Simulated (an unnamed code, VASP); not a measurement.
**SrCaCl2F2: VASP beside the unnamed code**

Wanted: the spread between two codes on one cell, functional and k mesh. The cell is taken from a series of runs on this material, whose earlier steps may have relaxed, scaled, displaced or heated it; both programs get it as it stands.

Program: the unnamed code. Level of theory: plane waves, with VASP 6.6.1 beside it; PBE. Results are calculated unless marked as measured.

The structure was built from a prototype and need not be the compound's stable phase.

## Step 1: Set-up

It takes space group Pmm2 (No. 25, orthorhombic). Conventional cell: a = 4.045 Å, b = 4.085 Å, c = 6.992 Å, α = 90.00°, β = 90.00°, γ = 90.00°. Nearest to Sr lie 4 F at 2.51 to 2.53 Å and 6 Cl at 3.08 to 3.89 Å. Ca has 4 F at 2.39 to 2.40 Å and 5 Cl at 3.09 to 3.14 Å nearest. Nearest to Cl lie 4 Sr at 3.08 Å and 1 Ca at 3.14 Å. Nearest to Cl lie 4 Ca at 3.09 Å and 2 Sr at 3.11 to 3.89 Å and 4 F at 3.14 to 3.15 Å. Nearest to F lie 2 Ca at 2.40 Å and 2 Sr at 2.51 Å. Nearest to F lie 2 Ca at 2.39 Å and 2 Sr at 2.53 Å. As first built, before any earlier steps moved the atoms or strained the cell (in the runner's words): half of the Sr replaced by Ca in the P4/nmm structure of SrClF. Farther neighbours and most contacts between anions are not listed.

## Step 2: VASP: single point, PBE

With cell and atoms fixed, the geometry can't cause a difference; cores, projectors, grids and the points listed under the comparison can.

Lines of VASP's logs that name or quote its potential files are left out.

Input file INCAR:

```
SYSTEM = SrCaCl2F2
PREC = Accurate
ENCUT = 520
EDIFF = 1E-6
ISMEAR = 0
SIGMA = 0.01
LREAL = .False.
LASPH = .True.
NELM = 60
ALGO = Normal
ISIF = 2
LWAVE = .False.
LCHARG = .False.
GGA = PE
NBANDS = 33
```

Input file POSCAR:

```
SrCaCl2F2
1.0
    4.0849656997      0.0000000000      0.0000000000
    0.0000000000      4.0445204947      0.0000000000
    0.0000000000      0.0000000000      6.9917026436
Sr Ca Cl F
1 1 2 2
Direct
    0.5000000000      0.0000000000      0.2028105224
    0.0000000000      0.5000000000      0.8092856245
    0.0000000000      0.5000000000      0.3598707279
    0.5000000000      0.0000000000      0.6471421339
    0.5000000000      0.5000000000     -0.0095545043
    0.0000000000      0.0000000000     -0.0095545043
```

Input file KPOINTS:

```
Automatic mesh
0
Gamma
  6 6 3
  0 0 0
```

PAW data sets: Sr_sv, Ca_sv, Cl and F (PBE family, release 64).

On the command line:

```
$ mpirun -np 1 vasp_std > vasp.out
```

Numbers of over 12 decimals in the logs are rounded to 6 here.

Log:

```text
[banner, memory and clock lines left out]
POSCAR found type information on POSCAR SrCaClF
 POSCAR found :  4 types and       6 ions
 LDA part: xc-table for (Slater+PW92), standard interpolation
 POSCAR, INCAR and KPOINTS ok, starting setup
 FFT: planning ... GRIDC
 FFT: planning ... GRID_SOFT
 FFT: planning ... GRID
 WAVECAR not read
 entering main loop
N       E                     dE             d eps       ncg     rms          rms(c)
DAV:   1     0.385342030722E+03    0.38534E+03   -0.23776E+04  2112   0.137E+03
DAV:   2    -0.499249507570E+01   -0.39033E+03   -0.37704E+03  2755   0.347E+02
DAV:   3    -0.307475642426E+02   -0.25755E+02   -0.25639E+02  3096   0.859E+01
DAV:   4    -0.317288268748E+02   -0.98126E+00   -0.97950E+00  3303   0.134E+01
DAV:   5    -0.317536467445E+02   -0.24820E-01   -0.24818E-01  2855   0.177E+00    0.161E+01
DAV:   6    -0.300003245404E+02    0.17533E+01   -0.74863E+00  2514   0.135E+01    0.109E+01
DAV:   7    -0.299936631528E+02    0.66614E-02   -0.52018E-01  3088   0.384E+00    0.564E+00
DAV:   8    -0.300023958408E+02   -0.87327E-02   -0.99470E-02  2584   0.215E+00    0.456E-01
DAV:   9    -0.300033313712E+02   -0.93553E-03   -0.19148E-02  2944   0.809E-01    0.238E-01
DAV:  10    -0.300044101216E+02   -0.10788E-02   -0.30665E-03  2638   0.322E-01    0.894E-02
DAV:  11    -0.300047897456E+02   -0.37962E-03   -0.62863E-04  3192   0.134E-01    0.344E-02
DAV:  12    -0.300048282242E+02   -0.38479E-04   -0.76550E-05  2662   0.512E-02    0.173E-02
DAV:  13    -0.300048347174E+02   -0.64932E-05   -0.11376E-05  2896   0.179E-02    0.618E-03
DAV:  14    -0.300048344719E+02    0.24542E-06   -0.12346E-06  1920   0.695E-03
   1 F= -.30004834E+02 E0= -.30004834E+02  d E =-.655235E-63
```

Hardware: 1 MPI rank of an x86-64 processor (model not recorded), shared host.

OUTCAR, selected parts (step 2):

```text
 ion  position               nearest neighbor table
   1  0.500  0.000  0.203-   5 2.51   5 2.51   6 2.53   6 2.53   3 3.08   3 3.08   3 3.08   3 3.08
                             4 3.11   4 3.89   2 3.98   2 3.98   2 3.98   2 3.98
   2  0.000  0.500  0.809-   6 2.39   6 2.39   5 2.40   5 2.40   1 3.98   1 3.98   1 3.98   1 3.98

   3  0.000  0.500  0.360-   1 3.08   1 3.08   1 3.08   1 3.08
   4  0.500  0.000  0.647-   1 3.11   1 3.89
   5  0.500  0.500  0.990-   2 2.40   2 2.40   1 2.51   1 2.51
   6  0.000  0.000  0.990-   2 2.39   2 2.39   1 2.53   1 2.53

----------------------------------------------------------------------------------------

  volume of cell :     115.5150

  direct lattice vectors                    reciprocal lattice vectors
     4.084965700  0.000000000  0.000000000     0.244800097  0.000000000  0.000000000
     0.000000000  4.044520495  0.000000000     0.000000000  0.247248098  0.000000000
     0.000000000  0.000000000  6.991702644     0.000000000  0.000000000  0.143026678

 Following reciprocal coordinates:
            Coordinates               Weight
  0.000000  0.000000  0.000000      1.000000
  0.166667  0.000000  0.000000      2.000000
  0.333333  0.000000  0.000000      2.000000
  0.500000  0.000000  0.000000      1.000000
  0.000000  0.166667  0.000000      2.000000
  0.166667  0.166667  0.000000      4.000000
  0.333333  0.166667  0.000000      4.000000
  0.500000  0.166667  0.000000      2.000000
  0.000000  0.333333  0.000000      2.000000
  0.166667  0.333333  0.000000      4.000000
  0.333333  0.333333  0.000000      4.000000
  0.500000  0.333333  0.000000      2.000000
  0.000000  0.500000  0.000000      1.000000
[...]
25       7.0049      0.00000
     26       7.4620      0.00000
     27       7.5951      0.00000
     28       7.6718      0.00000
     29       7.7816      0.00000
     30       8.2700      0.00000
     31       8.6272      0.00000
     32       8.6277      0.00000
     33       8.8686      0.00000

 k-point    19 :       0.3333    0.0000    0.3333
  band No.  band energies     occupation
      1     -37.6836      2.00000
      2     -31.4895      2.00000
      3     -20.6128      2.00000
      4     -20.3503      2.00000
      5     -18.6400      2.00000
      6     -18.5934      2.00000
      7     -18.4292      2.00000
      8     -13.7432      2.00000
      9     -13.4754      2.00000
     10     -13.4365      2.00000
     11     -11.8665      2.00000
     12     -11.6528      2.00000
     13      -2.4285      2.00000
     14      -2.2627      2.00000
     15      -2.2493      2.00000
     16      -2.1003      2.00000
     17      -1.7034      2.00000
     18      -1.6685      2.00000
     19      -0.9316      2.00000
     20      -0.8430      2.00000
     21      -0.2147      2.00000
     22       0.3292      2.00000
     23       0.3590      2.00000
     24       0.5110      2.00000
     25       7.2321      0.00000
     26       7.6157      0.00000
     27       7.8270      0.00000
     28       7.8813      0.00000
     29       7.9451      0.00000
     30       8.3994      0.00000
     31       8.4026      0.00000
     32       9.0364      0.00000
     33       9.1067      0.00000

 k-point    20 :       0.5000    0.0000    0.3333
  band No.  band energies     occupation
      1     -37.6825      2.00000
      2     -31.4859      2.00000
      3     -20.5451      2.00000
      4     -20.4701      2.00000
      5     -18.6385      2.00000
      6     -18.5740      2.00000
      7     -18.4146      2.00000
      8     -13.7573      2.00000
      9     -13.4793      2.00000
     10     -13.4684      2.00000
     11     -11.7463      2.00000
     12     -11.6854      2.00000
     13      -2.2705      2.00000
     14      -2.2633      2.00000
     15      -2.1163      2.00000
     16      -2.0560      2.00000
     17      -1.9751      2.00000
     18      -1.8996      2.00000
     19      -0.9506      2.00000
     20      -0.9166      2.00000
     21      -0.1794      2.00000
     22       0.2406      2.00000
     23       0.4084      2.00000
     24       0.4578      2.00000
     25       7.1245      0.00000
     26       7.5995      0.00000
     27       7.8555      0.00000
     28       8.0838      0.00000
     29       8.0919      0.00000
     30       8.3302      0.00000
     31       8.3572      0.00000
     32       9.4384      0.00000
     33       9.4766      0.00000

 k-point    21 :       0.0000    0.1667    0.3333
  band No.  band energies     occupation
      1     -37.6855      2.00000
      2     -31.4964      2.00000
      3     -20.6609      2.00000
      4     -20.1957      2.00000
      5     -18.6433      2.00000
      6     -18.6334      2.00000
      7     -18.4618      2.00000
      8     -13.6571      2.00000
      9     -13.4925      2.00000
     10     -13.4081      2.00000
     11     -12.0272      2.00000
     12     -11.6616      2.00000
     13      -2.5313      2.00000
     14      -2.4321      2.00000
     15      -2.3933      2.00000
     16      -2.0350      2.00000
     17      -1.4054      2.00000
     18      -1.4047      2.00000
     19      -0.7798      2.00000
     20      -0.5183      2.00000
     21      -0.3153      2.00000
     22       0.3083      2.00000
     23       0.4575      2.00000
     24       0.5254      2.00000
     25       7.0058      0.00000
     26       7.4383      0.00000
     27       7.5972      0.00000
     28       7.6636      0.00000
     29       7.8106      0.00000
     30       8.2873      0.00000
     31       8.5951      0.00000
     32       8.6540      0.00000
     33       8.8748      0.00000

 [... further k-points ...]

------------------------ aborting loop because EDIFF is reached ----------------------------------------

  FORCE on cell =-STRESS in cart. coord.  units (eV):
  Direction    XX          YY          ZZ          XY          YZ          ZX
  --------------------------------------------------------------------------------------
  augment    28.30109    28.29612    27.93038     0.00000    -0.00000    -0.00000
  -------------------------------------------------------------------------------------
  Total       -0.5515487     -0.1309219     -0.2205011      0.0000000      0.0000000      0.0000000
  in kB       -7.6499052     -1.8158691     -3.0583202      0.0000000      0.0000000      0.0000000
  external PRESSURE =      -4.1746982 kB  Pullay stress =       0.0000000 kB

 VOLUME and BASIS-vectors are now :
 -----------------------------------------------------------------------------
  energy-cutoff  :      520.00
  volume of cell :      115.52
      direct lattice vectors                 reciprocal lattice vectors
     4.084965700  0.000000000  0.000000000     0.244800097  0.000000000  0.000000000
     0.000000000  4.044520495  0.000000000     0.000000000  0.247248098  0.000000000
     0.000000000  0.000000000  6.991702644     0.000000000  0.000000000  0.143026678

 POSITION                                       TOTAL-FORCE (eV/Angst)
 -----------------------------------------------------------------------------------
      2.04248      0.00000      1.41799         0.000000      0.000000      0.014765
      0.00000      2.02226      5.65828         0.000000      0.000000     -0.011133
      0.00000      2.02226      2.51611         0.000000      0.000000     -0.000749
      2.04248      0.00000      4.52463         0.000000      0.000000      0.002290
      2.04248      2.02226      6.92490         0.000000      0.000000      0.002143
      0.00000      0.00000      6.92490         0.000000      0.000000     -0.007316
 -----------------------------------------------------------------------------------
    total drift:                                0.000000     -0.000000      0.000523

  FREE ENERGIE OF THE ION-ELECTRON SYSTEM (eV)
  ---------------------------------------------------
  free  energy   TOTEN  =       -30.0048344719 eV

  energy  without entropy=      -30.0048344719  energy(sigma->0) =      -30.00483447

[... 3 further parts left out ...]
```

The run ends at a pressure of -0.42 GPa, with forces up to 0.015 eV/Å.

## Step 3: unnamed code: single point, PBE

The unnamed code runs on its default PAW (the set named soft_2) files.

The same cell, functional and mesh now go to the unnamed code, which takes its cutoff from its data sets.

Input file input.yaml:

```yaml
crystal:
  lattice:
    - [4.0849656997, 0.0, 0.0]
    - [0.0, 4.0445204947, 0.0]
    - [0.0, 0.0, 6.9917026436]
  atoms:
    - { symbol: Sr, position: [0.5, 0.0, 0.2028105224] }
    - { symbol: Ca, position: [0.0, 0.5, 0.8092856245] }
    - { symbol: Cl, position: [0.0, 0.5, 0.3598707279] }
    - { symbol: Cl, position: [0.5, 0.0, 0.6471421339] }
    - { symbol: F, position: [0.5, 0.5, -0.0095545043] }
    - { symbol: F, position: [0.0, 0.0, -0.0095545043] }
kpoints:
  mp_grid: { grid: [6, 6, 3] }
scf:
  occupations: { method: fixed }
hamiltonian:
  xc: pbe
  pseudopotentials: { kind: paw }
output:
  optics:
    e_range: [0, 30]
    de: 0.05
    sigma: 0.1
    nscf_kmesh: { grid: [6, 6, 4] }
    bands: auto
```

On the command line:

```
$ dft run input.yaml --threads 2 --pin off --max-ram 5120MiB --backend cpu --events-out ev --progress --plain --runs-dir out
```

Log:

```text
Engine: dft, aarch64-unknown-linux-gnu
Pseudopotentials: kind: paw
Pseudopotential: Sr, paw, valence charge 10, recommended cutoff 420 eV (normal), Sr.paw
Pseudopotential: Ca, paw, valence charge 10, recommended cutoff 420 eV (normal), Ca.paw
Pseudopotential: Cl, paw, valence charge 7, recommended cutoff 420 eV (normal), Cl.paw
Pseudopotential: F, paw, valence charge 7, recommended cutoff 420 eV (normal), F.paw
Functional definition: PBE
  parameter kappa = 0.804
  parameter beta = 0.066725
  exchange = pbe_x(kappa = kappa, mu = beta*pi^2/3)
  correlation = pbe_c(beta = beta)
Crystal: 6 atoms, lattice volume = 115.515 Å³
Basis set: ecut = 420 eV, 2271 PW (Γ)
Bands: 30, of which v1, the nominal top of the filled ones, is band 24 counted from 1 (23 counted from 0)
Symmetry: 4 space group operations
Space group: Pmm2 (ITA 25), of the structure as read, at distance tolerance 4.9e-5 Å
k-points: 32 of 108 (time reversal used)
Non-local potential: Sr, projectors of the file, l = 0: 3, l = 1: 2, l = 2: 2
Non-local potential: Ca, projectors of the file, l = 0: 3, l = 1: 2, l = 2: 2
Non-local potential: Cl, projectors of the file, l = 0: 2, l = 1: 2, l = 2: 2
Non-local potential: F, projectors of the file, l = 0: 2, l = 1: 2, l = 2: 1
PAW form: soft (Blöchl's): semilocal exchange-correlation on the pseudo side does not see the compensation charge
PAW one-centre angular grid: Sr, 110 points (default); XC on 64 Gauss nodes
PAW one-centre angular grid: Ca, 110 points (default); XC on 64 Gauss nodes
PAW one-centre angular grid: Cl, 110 points (default); XC on 64 Gauss nodes
PAW one-centre angular grid: F, 110 points (default); XC on 64 Gauss nodes
Initial density: superposition of atomic densities (neutral atoms: chi_scale 0, normalization atom), corrected by the library's trained network
Initial wavefunctions: pseudopotential atomic-orbital guess
Functional: x = pbe(κ = 0.804, μ = 0.219515), c = pbe(β = 0.066725)
SCF iter   1: F=—  HF=-9150.408637 eV  |F-HF|=—  |Δ(HF+E_count)|=         —  Δρ=7.44e-4  dr2=1.01e-3  ethr=1.77e-3  ⟨swp⟩=6.9  Hψ=3994  notcnv=0  defer=107
preconditioner: auto → Resta (q_TF=auto, 2.357 Å⁻¹)  ε∞=3.1  [insulator: Δε(μ)=5.720 eV  Ē_g=15.876 eV  n_scr=20 (ndim 8)  ℏωp=22.9 eV  f_vac=0.001  ε∞_Penn≈3.1]
SCF iter   2: F=—  HF=-9150.413905 eV  |F-HF|=—  |Δ(HF+E_count)|=   5.27e-3  Δρ=5.32e-4  dr2=5.08e-4  ethr=2.10e-6  ⟨swp⟩=3.8  Hψ=2553  notcnv=0  defer=127
SCF iter   3: F=—  HF=-9150.413965 eV  |F-HF|=—  |Δ(HF+E_count)|=   5.96e-5  Δρ=2.71e-4  dr2=1.05e-4  ethr=1.06e-6  ⟨swp⟩=2.5  Hψ=1376  notcnv=0  defer=128
SCF iter   4: F=—  HF=-9150.413992 eV  |F-HF|=—  |Δ(HF+E_count)|=   2.73e-5  Δρ=1.19e-4  dr2=1.18e-5  ethr=2.18e-7  ⟨swp⟩=2.3  Hψ=1588  notcnv=0  defer=128
SCF iter   5: F=—  HF=-9150.413996 eV  |F-HF|=—  |Δ(HF+E_count)|=   3.74e-6  Δρ=3.70e-5  dr2=1.33e-6  ethr=2.47e-8  ⟨swp⟩=2.0  Hψ=1622  notcnv=0  defer=122
SCF iter   6: F=—  HF=-9150.413998 eV  |F-HF|=—  |Δ(HF+E_count)|=   2.45e-6  Δρ=9.30e-6  dr2=1.10e-7  ethr=2.78e-9  ⟨swp⟩=2.0  Hψ=1331  notcnv=0  defer=109
SCF iter   7: F=—  HF=-9150.413999 eV  |F-HF|=—  |Δ(HF+E_count)|=   4.33e-8  Δρ=2.10e-6  dr2=4.67e-9  ethr=2.29e-10  ⟨swp⟩=2.0  Hψ=1439  notcnv=0  defer=109
SCF iter   8: F=—  HF=-9150.413999 eV  |F-HF|=—  |Δ(HF+E_count)|=   4.09e-9  Δρ=2.01e-6  dr2=2.72e-9  ethr=9.72e-12  ⟨swp⟩=2.0  Hψ=1618  notcnv=0  defer=109
SCF iter   9: F=—  HF=-9150.413999 eV  |F-HF|=—  |Δ(HF+E_count)|=  5.77e-10  Δρ=4.08e-7  dr2=1.26e-10  ethr=5.67e-12  ⟨swp⟩=2.0  Hψ=1537  notcnv=0  defer=109
SCF iter  10: F=-9150.413999 eV  HF=-9150.413999 eV  |F-HF|=7.28e-12  |Δ(HF+E_count)|=  6.91e-11  Δρ=8.25e-8  dr2=7.64e-12  ethr=1.00e-12  ⟨swp⟩=12.0  Hψ=5735  notcnv=0
SCF 1 converged in 10 iterations: F = -9150.413999 eV  dr2 = 7.64e-12
  greatest PAW one-centre occupation: 0.995 electrons in one spin orbital (limit 2), on the Ca atom at site 1 (counted from 0), in its partial waves of l = 0
NSCF: frozen V_eff on 48 k-points
output.optics: what the bands over the 113 summed would add to eps1, eps2 and the energy-loss function is held between a lower and an upper bound (6 Lanczos steps). eps1, eps2 and their loss function (loss_summed_bands) are given on every row as the summed bands alone make them. Along an axis, on a row where the two bounds hold the loss function to about 1 % of the greater of itself and 0.5 % of |1/eps|, its cell (loss_completed) is given, with the completed eps1 and eps2 that it is formed of (a cell that is left empty reads nan in the table and null in the record). The two bounds hold it so along every axis on all 601 rows up to 30.000 eV. [rest of the remark cut]
SCF converged after 10 iterations
Free energy (F): -9150.413999 eV
Harris-Foulkes:  -9150.413999 eV  (|F-HF|=7.28e-12)
Internal energy: -9150.413999 eV  (E = F + TS)
E sigma→0 (E₀):  -9150.413999 eV
Fermi energy:    4.282767 eV
--- Per-component energies (eV) ---
  E_band       = -309.545136
  E_kinetic    = 1260.163265
  E_local      = -3230.843933  (includes V_loc(G=0)·N_el)
  E_nonlocal   = 468.723463
  E_hartree    = 1104.661875
  E_xc         = -687.572239
  E_vxc        = -785.921777  (∫ρ·V_xc dr)
  E_paw        = -5272.560256  (= ΣΔE_a)
  E_vpaw       = -230.994238  (= ΣTr[D̂ρ^β])
  E_aug_tail   = 0.004333  (compensation charges beyond the density's cutoff)
  E_ewald      = -2792.990507
  E_smearing   = -0.000000  (= −TS)
  E_closure    = -0.000000  (closes the sum)
  Σ components = -9150.413999   (vs F -9150.413999, Δ=0.00e0)
--- Band table (eV; the first three rows and the last of 32) ---
  k-point 0: bands = [... 20 lower, 3.3312, 4.2358, 4.2491, 4.2828, 10.0180, 10.1464, 11.0527, 11.2567, ... 2 higher]
  k-point 1: bands = [... 20 lower, 3.4012, 3.8797, 4.2244, 4.2571, 10.3168, 10.8396, 11.1517, 11.2859, ... 2 higher]
  k-point 2: bands = [... 20 lower, 3.3065, 4.0037, 4.1660, 4.2255, 10.4629, 10.6441, 11.1419, 11.3614, ... 2 higher]
  k-point 31: bands = [... 20 lower, 3.4128, 3.7897, 3.7929, 3.8460, 11.4831, 11.6705, 11.7242, 11.7326, ... 2 higher]
```

It took 4.7 min on 2 threads of Arm Neoverse V1, shared host; peak memory 1.8 GiB.

## Step 4: Differences

Known differences besides the potentials themselves: fixed occupations in the unnamed code, narrow Gaussian smearing in VASP; the cutoff is 420 eV in the unnamed code and 520 eV in VASP. Total energies have different zeros and are not compared.

Both answers:

```csv
quantity,unnamed code,VASP,difference
gap on the k mesh (eV),5.735,5.740,-0.005
```

A gap on the mesh is an upper bound, since the band edges may lie between its points.

## Step 5: Results

| Property | Result |
| --- | --- |
| difference in gap on the k mesh (single point, PBE) | -0.0053 eV |

**Reading.** The difference in gap on the k mesh is -0.0053 eV (single point, PBE), within the 0.08 eV picked in this series as the mark of a large difference. How closely two codes agree says nothing of how well the functional describes the real material.

[Lines on the potential files, build, host, timing and source positions are cut from VASP's logs without a mark.]

[Logs are printed without paths, hosts, clocks, repeated set-up lines and the standing remarks that a program may print on its own settings, such as how far it seeks lower states.]

[Hosts, paths, dates, database ids (printed as entryN), source tags and the programs' standing remarks are cut or masked in the printed files.]

[VASP runs that did not converge can be left out without a line of their own.]
